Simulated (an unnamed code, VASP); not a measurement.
# Cu2O (Cuprite) in two plane-wave programs, part 2 of 2

Wanted: the spread between two codes on one cell, functional and k mesh. The cell is taken from a series of VASP runs on this material, whose earlier steps may have relaxed, scaled or displaced it; both programs get it as it stands.

VASP 6.6.1 and the unnamed code.

So far: The starting structure; VASP: band structure, HSE06.

### 3. The unnamed code: band structure, HSE06

Level of this step: the unnamed code beside VASP: Kohn-Sham DFT, plane waves, HSE06 (unnamed code).

The unnamed code runs on its default PAW (the set named soft_2) files.

The same cell, functional, mesh and smearing now go to the unnamed code, which takes its cutoff from its data sets.

Contents of input.yaml:

```yaml
crystal:
  lattice:
    - [4.2323836902, 0.0, 0.0]
    - [0.0, 4.2323836902, 0.0]
    - [0.0, 0.0, 4.2323836902]
  atoms:
    - { symbol: Cu, position: [0.25, 0.25, 0.25] }
    - { symbol: Cu, position: [0.25, 0.75, 0.75] }
    - { symbol: Cu, position: [0.75, 0.75, 0.25] }
    - { symbol: Cu, position: [0.75, 0.25, 0.75] }
    - { symbol: O, position: [0.0, 0.0, 0.0] }
    - { symbol: O, position: [0.5, 0.5, 0.5] }
hamiltonian:
  xc: { exchange: pbe, correlation: pbe, exx: { coeff: 0.25, omega: 0.2 } }
  pseudopotentials: { kind: paw }
kpoints:
  mp_grid: { grid: [3, 3, 3] }
  band_path:
    path:
      - [0.0, 0.0, 0.0]
      - [0.0, 0.3, 0.0]
      - [0.0, 0.5, 0.0]
      - [0.3, 0.5, 0.0]
      - [0.5, 0.5, 0.0]
      - [0.2, 0.2, 0.0]
      - [0.1, 0.1, 0.1]
      - [0.4, 0.4, 0.4]
      - [0.4, 0.5, 0.4]
      - [0.1, 0.5, 0.1]
      - [0.5, 0.5, 0.1]
      - [0.5, 0.5, 0.5]
    npoints: 1
scf:
  occupations: { method: gaussian, width: 0.05 }
  n_extra_bands: 9
output:
  forces: true
  stress: true
  eigenvalues: true
  write_density: true
  write_potential: true
  elf: true
  volumetric_format: npy
```

On the command line:

```console
$ dft run input.yaml --threads 4 --pin off --max-ram 9216MiB --backend cpu --events-out ev --progress --plain --runs-dir out
```

Numbers of over 12 decimals in the logs are rounded to 6 here.

Output:

```text
Warning: output.stress: scf.convergence.dr2_threshold = 1e-7 eV (the SCF's general default) is looser than the 6e-10 eV advised for a printed stress (1e-10 eV for each atom of the cell: 6). What an SCF threshold leaves in a stress goes as its square root, and in the free energy as the threshold itself, and one threshold admits the most on a small cell: [figures from the program's tests cut] Set scf.convergence.dr2_threshold to 6e-10 eV or tighter. The threshold is an SCF's pass mark: one that does not reach it within its budget of iterations ends unconverged, or closes short of it on a stop that the run arms, and scf.convergence.dr2_threshold's page says what that costs each kind of run
Warning: output.stress: scf.exx.energy_threshold = 1e-6 eV is looser than the 6e-8 eV advised for a stress under a hybrid functional (1e-8 eV for each atom of the cell: 6). Every SCF of the exchange loop can meet its threshold on dr2 while the loop round them stops early: no threshold on dr2 bounds what that leaves in the stress. Set scf.exx.energy_threshold to 6e-8 eV or tighter. The threshold is the loop's pass mark: a loop that does not reach it within its budget of cycles ends unconverged, and scf.exx.energy_threshold's page has the law
scf.n_extra_bands = 9 over 44 filled bands (N_el = 88.0): the run solves 53 bands
Engine: dft, x86_64-unknown-linux-gnu
Pseudopotentials: kind: paw
Pseudopotential: Cu, paw, valence charge 19, recommended cutoff 420 eV (normal), Cu.paw
Pseudopotential: O, paw, valence charge 6, recommended cutoff 420 eV (normal), O.paw
Functional definition: unnamed
  parameter a_1 = 0.25
  parameter omega_1 = 0.2/angstrom
  exchange = pbe_x + (-a_1)*pbe_x_sr(omega_1) + a_1*exact_x_sr(omega_1)
  correlation = pbe_c
Crystal: 6 atoms, lattice volume = 75.815 Å³
Basis set: ecut = 420 eV, 1503 PW (Γ), exchange–correlation on 60×60×60 points (8 copies of the dense FFT grid, shifted against one another)
Bands: 53, of which v1, the nominal top of the filled ones, is band 44 counted from 1 (43 counted from 0)
Symmetry: 48 space group operations
Space group: Pn-3m (ITA 224), of the structure as read, at distance tolerance 4.2e-5 Å
k-points: 4 of 27
Non-local potential: Cu, projectors of the file, l = 0: 3, l = 1: 2, l = 2: 3, l = 3: 1
Non-local potential: O, projectors of the file, l = 0: 2, l = 1: 2, l = 2: 1
PAW form: soft (Blöchl's): semilocal exchange-correlation on the pseudo side does not see the compensation charge
PAW frozen core: Cu, regenerated for the run's functional, and the local potential with it (the file was generated under x = pbe(κ = 0.804, μ = 0.219515), c = pbe(β = 0.066725))
PAW frozen core: O, regenerated for the run's functional, and the local potential with it (the file was generated under x = pbe(κ = 0.804, μ = 0.219515), c = pbe(β = 0.066725))
PAW one-centre angular grid: Cu, 590 points (default); XC on 64 Gauss nodes
PAW one-centre angular grid: O, 110 points (default); XC on 96 Gauss nodes
Initial density: superposition of atomic densities (neutral atoms: chi_scale 0, normalization atom), corrected by the library's trained network
Initial wavefunctions: pseudopotential atomic-orbital guess
Functional: x = pbe(κ = 0.804, μ = 0.219515), c = pbe(β = 0.066725), warm-up for x = pbe(κ = 0.804, μ = 0.219515) + 0.25 (exact − pbe) at short range (hse, ω = 0.2 Å⁻¹), c = pbe(β = 0.066725)
SCF iter   1: F=—  HF=-27632.899212 eV  |F-HF|=—  |Δ(HF+E_count)|=         —  Δρ=1.53e-3  dr2=5.95e-4  ethr=1.77e-3  ⟨swp⟩=9.5  Hψ=916  notcnv=0
preconditioner: auto → none  [insulator: Δε(μ)=0.580 eV  Ē_g=10.137 eV  σ=0.050 eV  W_gap=1.00  n_scr=26 (ndim 8)  ℏωp=31.9 eV  f_vac=0.020  D(μ)=0.00/eV (n_scr^D=0)]
SCF iter   2: F=—  HF=-27632.900389 eV  |F-HF|=—  |Δ(HF+E_count)|=   1.18e-3  Δρ=1.43e-3  dr2=9.31e-4  ethr=6.77e-7  ⟨swp⟩=4.2  Hψ=701  notcnv=0  defer=1
SCF iter   3: F=—  HF=-27632.900299 eV  |F-HF|=—  |Δ(HF+E_count)|=   9.04e-5  Δρ=6.22e-4  dr2=1.07e-4  ethr=6.77e-7  ⟨swp⟩=4.0  Hψ=485  notcnv=0
iter 4 solved again at ethr=1.18e-8 eV; its pass at ethr=1.22e-7 eV (dr2=1.04e-5 eV) is discarded
SCF iter   4: F=-27632.900426 eV  HF=-27632.900425 eV  |F-HF|=9.99e-7  |Δ(HF+E_count)|=   1.26e-4  Δρ=1.69e-4  dr2=9.46e-6  ethr=1.18e-8  ⟨swp⟩=3.0  Hψ=873  notcnv=0
eigensolver tolerance schedule: the retry pair's looser diagonalisation over-reported the residual by 0.10 of it (diagonalisation noise at 0.11 of the residual, at the tolerance the schedule requests for it); recorded, not acted on — ethr = c·dr2/N_el stays at c = 1.0e-1
SCF 1 stopped early in 4 iterations: F = -27632.900426 eV  dr2 = 9.46e-6
  greatest PAW one-centre occupation: 1.000 electrons in one spin orbital (limit 2), on the Cu atom at site 3 (counted from 0), in its partial waves of l = 0
Initial density: handed on by an earlier stage of this run
Initial wavefunctions: those handed on with the density
Functional: x = pbe(κ = 0.804, μ = 0.219515) + 0.25 (exact − pbe) at short range (hse, ω = 0.2 Å⁻¹), c = pbe(β = 0.066725)
[...]
SCF iter   4: F=—  HF=-27628.977628 eV  |F-HF|=—  |Δ(HF+E_count)|=   5.62e-2  Δρ=7.89e-3  dr2=3.85e-2  ethr=1.08e-7  ⟨swp⟩=5.0  Hψ=824  notcnv=0
SCF iter   5: F=—  HF=-27628.969278 eV  |F-HF|=—  |Δ(HF+E_count)|=   8.35e-3  Δρ=7.91e-4  dr2=5.41e-4  ethr=1.08e-7  ⟨swp⟩=5.0  Hψ=797  notcnv=0
SCF iter   6: F=—  HF=-27628.970344 eV  |F-HF|=—  |Δ(HF+E_count)|=   1.07e-3  Δρ=9.33e-4  dr2=4.18e-4  ethr=1.08e-7  ⟨swp⟩=4.0  Hψ=618  notcnv=0
SCF iter   7: F=-27628.970237 eV  HF=-27628.970243 eV  |F-HF|=5.77e-6  |Δ(HF+E_count)|=   1.01e-4  Δρ=1.79e-4  dr2=3.67e-5  ethr=1.08e-7  ⟨swp⟩=4.0  Hψ=527  notcnv=0
SCF 2 stopped early in 7 iterations: F = -27628.970237 eV  dr2 = 3.67e-5
hybrid outer 1: dexx = +6.602e-2 eV, tail = 3.37e-4 eV
Exchange kernel: α = 0.2500, screened, ω = 0.2000 Å⁻¹, Wigner–Seitz truncation, v(0) = 1063.7982 eV·Å³, q-mesh 3×3×3, nearest image of the exchange supercell L = 12.70 Å, pair-density grid 24×24×24, without the augmentation charges, whose exchange is taken in its separable form by FFT convolution over the k-point mesh (sized by the pseudopotential files, 30×30×30 at the most), smooth part of the exact exchange by density-matrix convolution
Frozen-core exchange: fock
SCF iter   1: F=—  HF=-27628.970617 eV  |F-HF|=—  |Δ(HF+E_count)|=         —  Δρ=2.99e-4  dr2=5.27e-5  ethr=1.92e-6  ⟨swp⟩=3.0  Hψ=457  notcnv=0
preconditioner: auto → none  [insulator: Δε(μ)=2.093 eV  Ē_g=12.485 eV  σ=0.050 eV  W_gap=1.00  n_scr=26 (ndim 8)  ℏωp=31.9 eV  f_vac=0.024  D(μ)=0.00/eV (n_scr^D=0)]
SCF iter   2: F=—  HF=-27628.970613 eV  |F-HF|=—  |Δ(HF+E_count)|=   4.34e-6  Δρ=3.01e-5  dr2=8.39e-7  ethr=4.77e-8  ⟨swp⟩=4.0  Hψ=556  notcnv=0
SCF iter   3: F=—  HF=-27628.970615 eV  |F-HF|=—  |Δ(HF+E_count)|=   2.21e-6  Δρ=1.18e-5  dr2=5.13e-8  ethr=3.65e-10  ⟨swp⟩=4.0  Hψ=663  notcnv=0
SCF iter   4: F=—  HF=-27628.970615 eV  |F-HF|=—  |Δ(HF+E_count)|=   4.35e-8  Δρ=8.51e-6  dr2=4.18e-8  ethr=4.87e-11  ⟨swp⟩=3.0  Hψ=556  notcnv=0
SCF iter   5: F=-27628.970615 eV  HF=-27628.970615 eV  |F-HF|=4.37e-11  |Δ(HF+E_count)|=   8.94e-9  Δρ=5.29e-7  dr2=6.93e-9  ethr=3.79e-11  ⟨swp⟩=3.0  Hψ=464  notcnv=0
SCF 3 converged in 5 iterations: F = -27628.970615 eV  dr2 = 6.93e-9
  Residual-converged pass: ⟨swp⟩=2.8  Hψ=419  notcnv=0  max |occ|·‖R‖ = 2.4e-6 eV (tolerance 2.4e-6 eV)  dr2=6.94e-9  dr2_onsite=1.36e-10  max |Δocc| = 1.7e-200
hybrid outer 2: dexx = +3.049e-6 eV, tail = 2.36e-7 eV, Δε = 7.59e-3 eV (about 2.96e-4 eV left of the loop's levels)
Exchange kernel: α = 0.2500, screened, ω = 0.2000 Å⁻¹, Wigner–Seitz truncation, v(0) = 1063.7982 eV·Å³, q-mesh 3×3×3, nearest image of the exchange supercell L = 12.70 Å, pair-density grid 24×24×24, without the augmentation charges, whose exchange is taken in its separable form by FFT convolution over the k-point mesh (sized by the pseudopotential files, 30×30×30 at the most), smooth part of the exact exchange by density-matrix convolution
Frozen-core exchange: fock
SCF iter   1: F=—  HF=-27628.970616 eV  |F-HF|=—  |Δ(HF+E_count)|=         —  Δρ=3.33e-6  dr2=3.20e-9  ethr=1.34e-9  ⟨swp⟩=3.8  Hψ=448  notcnv=0
preconditioner: auto → none  [insulator: Δε(μ)=2.094 eV  Ē_g=12.486 eV  σ=0.050 eV  W_gap=1.00  n_scr=26 (ndim 8)  ℏωp=31.9 eV  f_vac=0.024  D(μ)=0.00/eV (n_scr^D=0)]
SCF iter   2: F=-27628.970616 eV  HF=-27628.970616 eV  |F-HF|=6.91e-11  |Δ(HF+E_count)|=  1.31e-10  Δρ=6.97e-7  dr2=8.20e-10  ethr=3.85e-12 (applied; sched 2.80e-12)  ⟨swp⟩=4.0  Hψ=627  notcnv=0
SCF 4 converged in 2 iterations: F = -27628.970616 eV  dr2 = 8.20e-10
  Residual-converged pass: ⟨swp⟩=2.0  Hψ=302  notcnv=0  max |occ|·‖R‖ = 2.2e-6 eV (tolerance 2.4e-6 eV)  dr2=8.20e-10  dr2_onsite=5.51e-11  max |Δocc| = 6.2e-204
hybrid outer 3: dexx = +4.121e-9 eV, tail = 1.81e-9 eV, Δε = 1.36e-4 eV (about 2.25e-5 eV left of the loop's levels), ΔF = 1.16e-18 eV/Å (tail 4.73e-19)
NSCF: frozen V_eff on 12 k-points
hybrid SCF converged: 3 outer / 14 inner (+4 warm-up), last move |dexx| = 4.12e-9 eV, tail = 1.81e-9 eV
Stability not checked: this state was not tested for a lower state beside it, because the functional holds exact exchange (a hybrid, or Hartree-Fock), whose exchange loop this test does not read (fock_operator; see scf.lower_state_search)
Free energy (F): -27628.970616 eV
Frozen-core exchange: fock
Harris-Foulkes:  -27628.970616 eV  (|F-HF|=6.91e-11)
Internal energy: -27628.970616 eV  (E = F + TS)
E sigma→0 (E₀):  -27628.970616 eV
Fermi energy:    11.331243 eV
--- Per-component energies (eV) ---
  E_band       = -2059.647171
  E_kinetic    = 1551.909720
  E_local      = -19703.622582  (includes V_loc(G=0)·N_el)
  E_nonlocal   = 1712.860306
  E_hartree    = 8648.772783
  E_xc         = -398.736668
  E_vxc        = -508.191052  (∫ρ·V_xc dr)
  E_exx        = -476.516938  (= α·E_x^exact, valence–valence)
  E_paw        = -6632.496426  (= ΣΔE_a)
  E_vpaw       = -1457.121156  (= ΣTr[D̂ρ^β])
  E_aug_tail   = 0.005855  (compensation charges beyond the density's cutoff)
  E_ewald      = -12330.192109
  E_core_change = -0.954556  (= ΣΔE_core)
  E_smearing   = -0.000000  (= −TS)
  E_closure    = -0.000001  (closes the sum)
  Σ components = -27628.970616   (vs F -27628.970616, Δ=0.00e0)
--- Forces (eV/Å), atoms counted from 1 ---
  atom   1  Cu     0.00000000    -0.00000000     0.00000000
  atom   2  Cu     0.00000000    -0.00000000    -0.00000000
  atom   3  Cu    -0.00000000     0.00000000     0.00000000
  atom   4  Cu     0.00000000    -0.00000000    -0.00000000
  atom   5  O      0.00000000     0.00000000     0.00000000
  atom   6  O      0.00000000     0.00000000     0.00000000
  max |Σ_I F_I| component: 2.31e-18 eV/Å
--- Stress (GPa, compression-positive) ---
        4.521811      -0.000000       0.000000
       -0.000000       4.521811       0.000000
        0.000000       0.000000       4.521811
  P = ⅓ Tr σ = 4.5218 GPa (45.218 kbar)
--- Band table (eV) ---
  k-point 0: bands = [... 40 lower, 7.9744, 10.2838, 10.2838, 10.2838, 12.3774, 12.7314, 12.7314, 20.5093, ... 5 higher]
  k-point 1: bands = [... 40 lower, 8.2721, 8.2721, 10.0617, 10.0617, 13.3389, 14.3188, 14.5441, 17.8885, ... 5 higher]
  k-point 2: bands = [... 40 lower, 8.4066, 8.4269, 9.5473, 9.8526, 13.7280, 14.1749, 15.4771, 16.2897, ... 5 higher]
  k-point 3: bands = [... 40 lower, 8.6820, 9.2887, 9.2887, 9.5778, 14.1818, 14.7460, 14.7460, 16.1411, ... 5 higher]
```

It took 19 s on 4 threads of Intel Xeon 6975P-C (Granite Rapids), shared host; peak memory 0.76 GiB; 63 s of CPU time.

The column dr2 measures how far the density is from self-consistency, as an energy; F and HF (Harris–Foulkes) agree once it is small.

### 4. Side by side

Known differences besides the potentials themselves: exact exchange at q = 0 is treated differently, which shows on coarse meshes; VASP keeps PBE cores, the unnamed code makes them for the functional; the data sets hold 88 valence electrons in the unnamed code (default PAW (the set named soft_2) files) and 56 in VASP; the cutoff is 420 eV in the unnamed code and 520 eV in VASP; VASP takes a coarser grid for exact exchange (PRECFOCK = Fast). Total energies have different zeros and are not compared.

Both answers:

```csv
quantity,unnamed code,VASP,difference
gap over the path points (eV),2.094,2.110,-0.017
```

Levels at points of the path, from each program's valence-band top (eV; 4 filled, then empty):

```csv
k (reciprocal lattice),unnamed code,VASP
0.000 0.000 0.000,-2.31 0.00 0.00 0.00 2.09 2.45 2.45,-2.32 0.00 0.00 0.00 2.11 2.46 2.46
0.000 0.300 0.000,-2.10 -1.88 -0.19 -0.19 2.89 3.76 4.19,-2.09 -1.87 -0.19 -0.19 2.91 3.77 4.20
0.000 0.500 0.000,-1.77 -1.77 -0.33 -0.33 3.90 3.90 5.66,-1.77 -1.77 -0.33 -0.33 3.91 3.91 5.67
0.300 0.500 0.000,-1.83 -1.83 -0.59 -0.59 3.71 3.71 5.50,-1.83 -1.83 -0.59 -0.59 3.72 3.72 5.51
0.500 0.500 0.000,-1.79 -1.79 -0.71 -0.71 3.40 3.40 5.56,-1.79 -1.79 -0.71 -0.71 3.41 3.41 5.58
0.200 0.200 0.000,-2.21 -1.30 -0.55 -0.17 2.78 3.68 4.18,-2.20 -1.29 -0.54 -0.17 2.80 3.69 4.20
0.100 0.100 0.100,-2.38 -0.50 -0.50 -0.08 2.37 3.21 3.21,-2.38 -0.50 -0.50 -0.08 2.39 3.22 3.22
0.400 0.400 0.400,-1.17 -0.87 -0.87 -0.85 3.89 4.09 4.09,-1.17 -0.87 -0.87 -0.84 3.90 4.11 4.11
0.400 0.500 0.400,-0.99 -0.98 -0.88 -0.77 3.79 3.92 4.17,-0.99 -0.98 -0.87 -0.77 3.80 3.93 4.19
0.100 0.500 0.100,-1.86 -1.74 -0.43 -0.39 3.90 4.00 5.32,-1.86 -1.73 -0.43 -0.39 3.91 4.02 5.33
```

Among the levels compared at these points, filled levels agree within 10 meV and empty ones within 17 meV.

### 5. What came out

```json
{
  "difference in gap over the path points (band structure, HSE06)": "-0.017 eV"
}
```

What this shows: The difference in gap over the path points is -0.017 eV (band structure, HSE06), within the 0.08 eV picked in this series as the mark of a large difference. How closely two codes agree says nothing of how well the functional describes the real material.

[Lines on the potential files, build, host, timing and source positions are cut from VASP's logs without a mark.]

[Logs are printed without paths, hosts, clocks, repeated set-up lines and the standing remarks that a program may print on its own settings, such as how far it seeks lower states.]

[Hosts, paths, dates, database ids (printed as entryN), source tags and the programs' standing remarks are cut or masked in the printed files.]
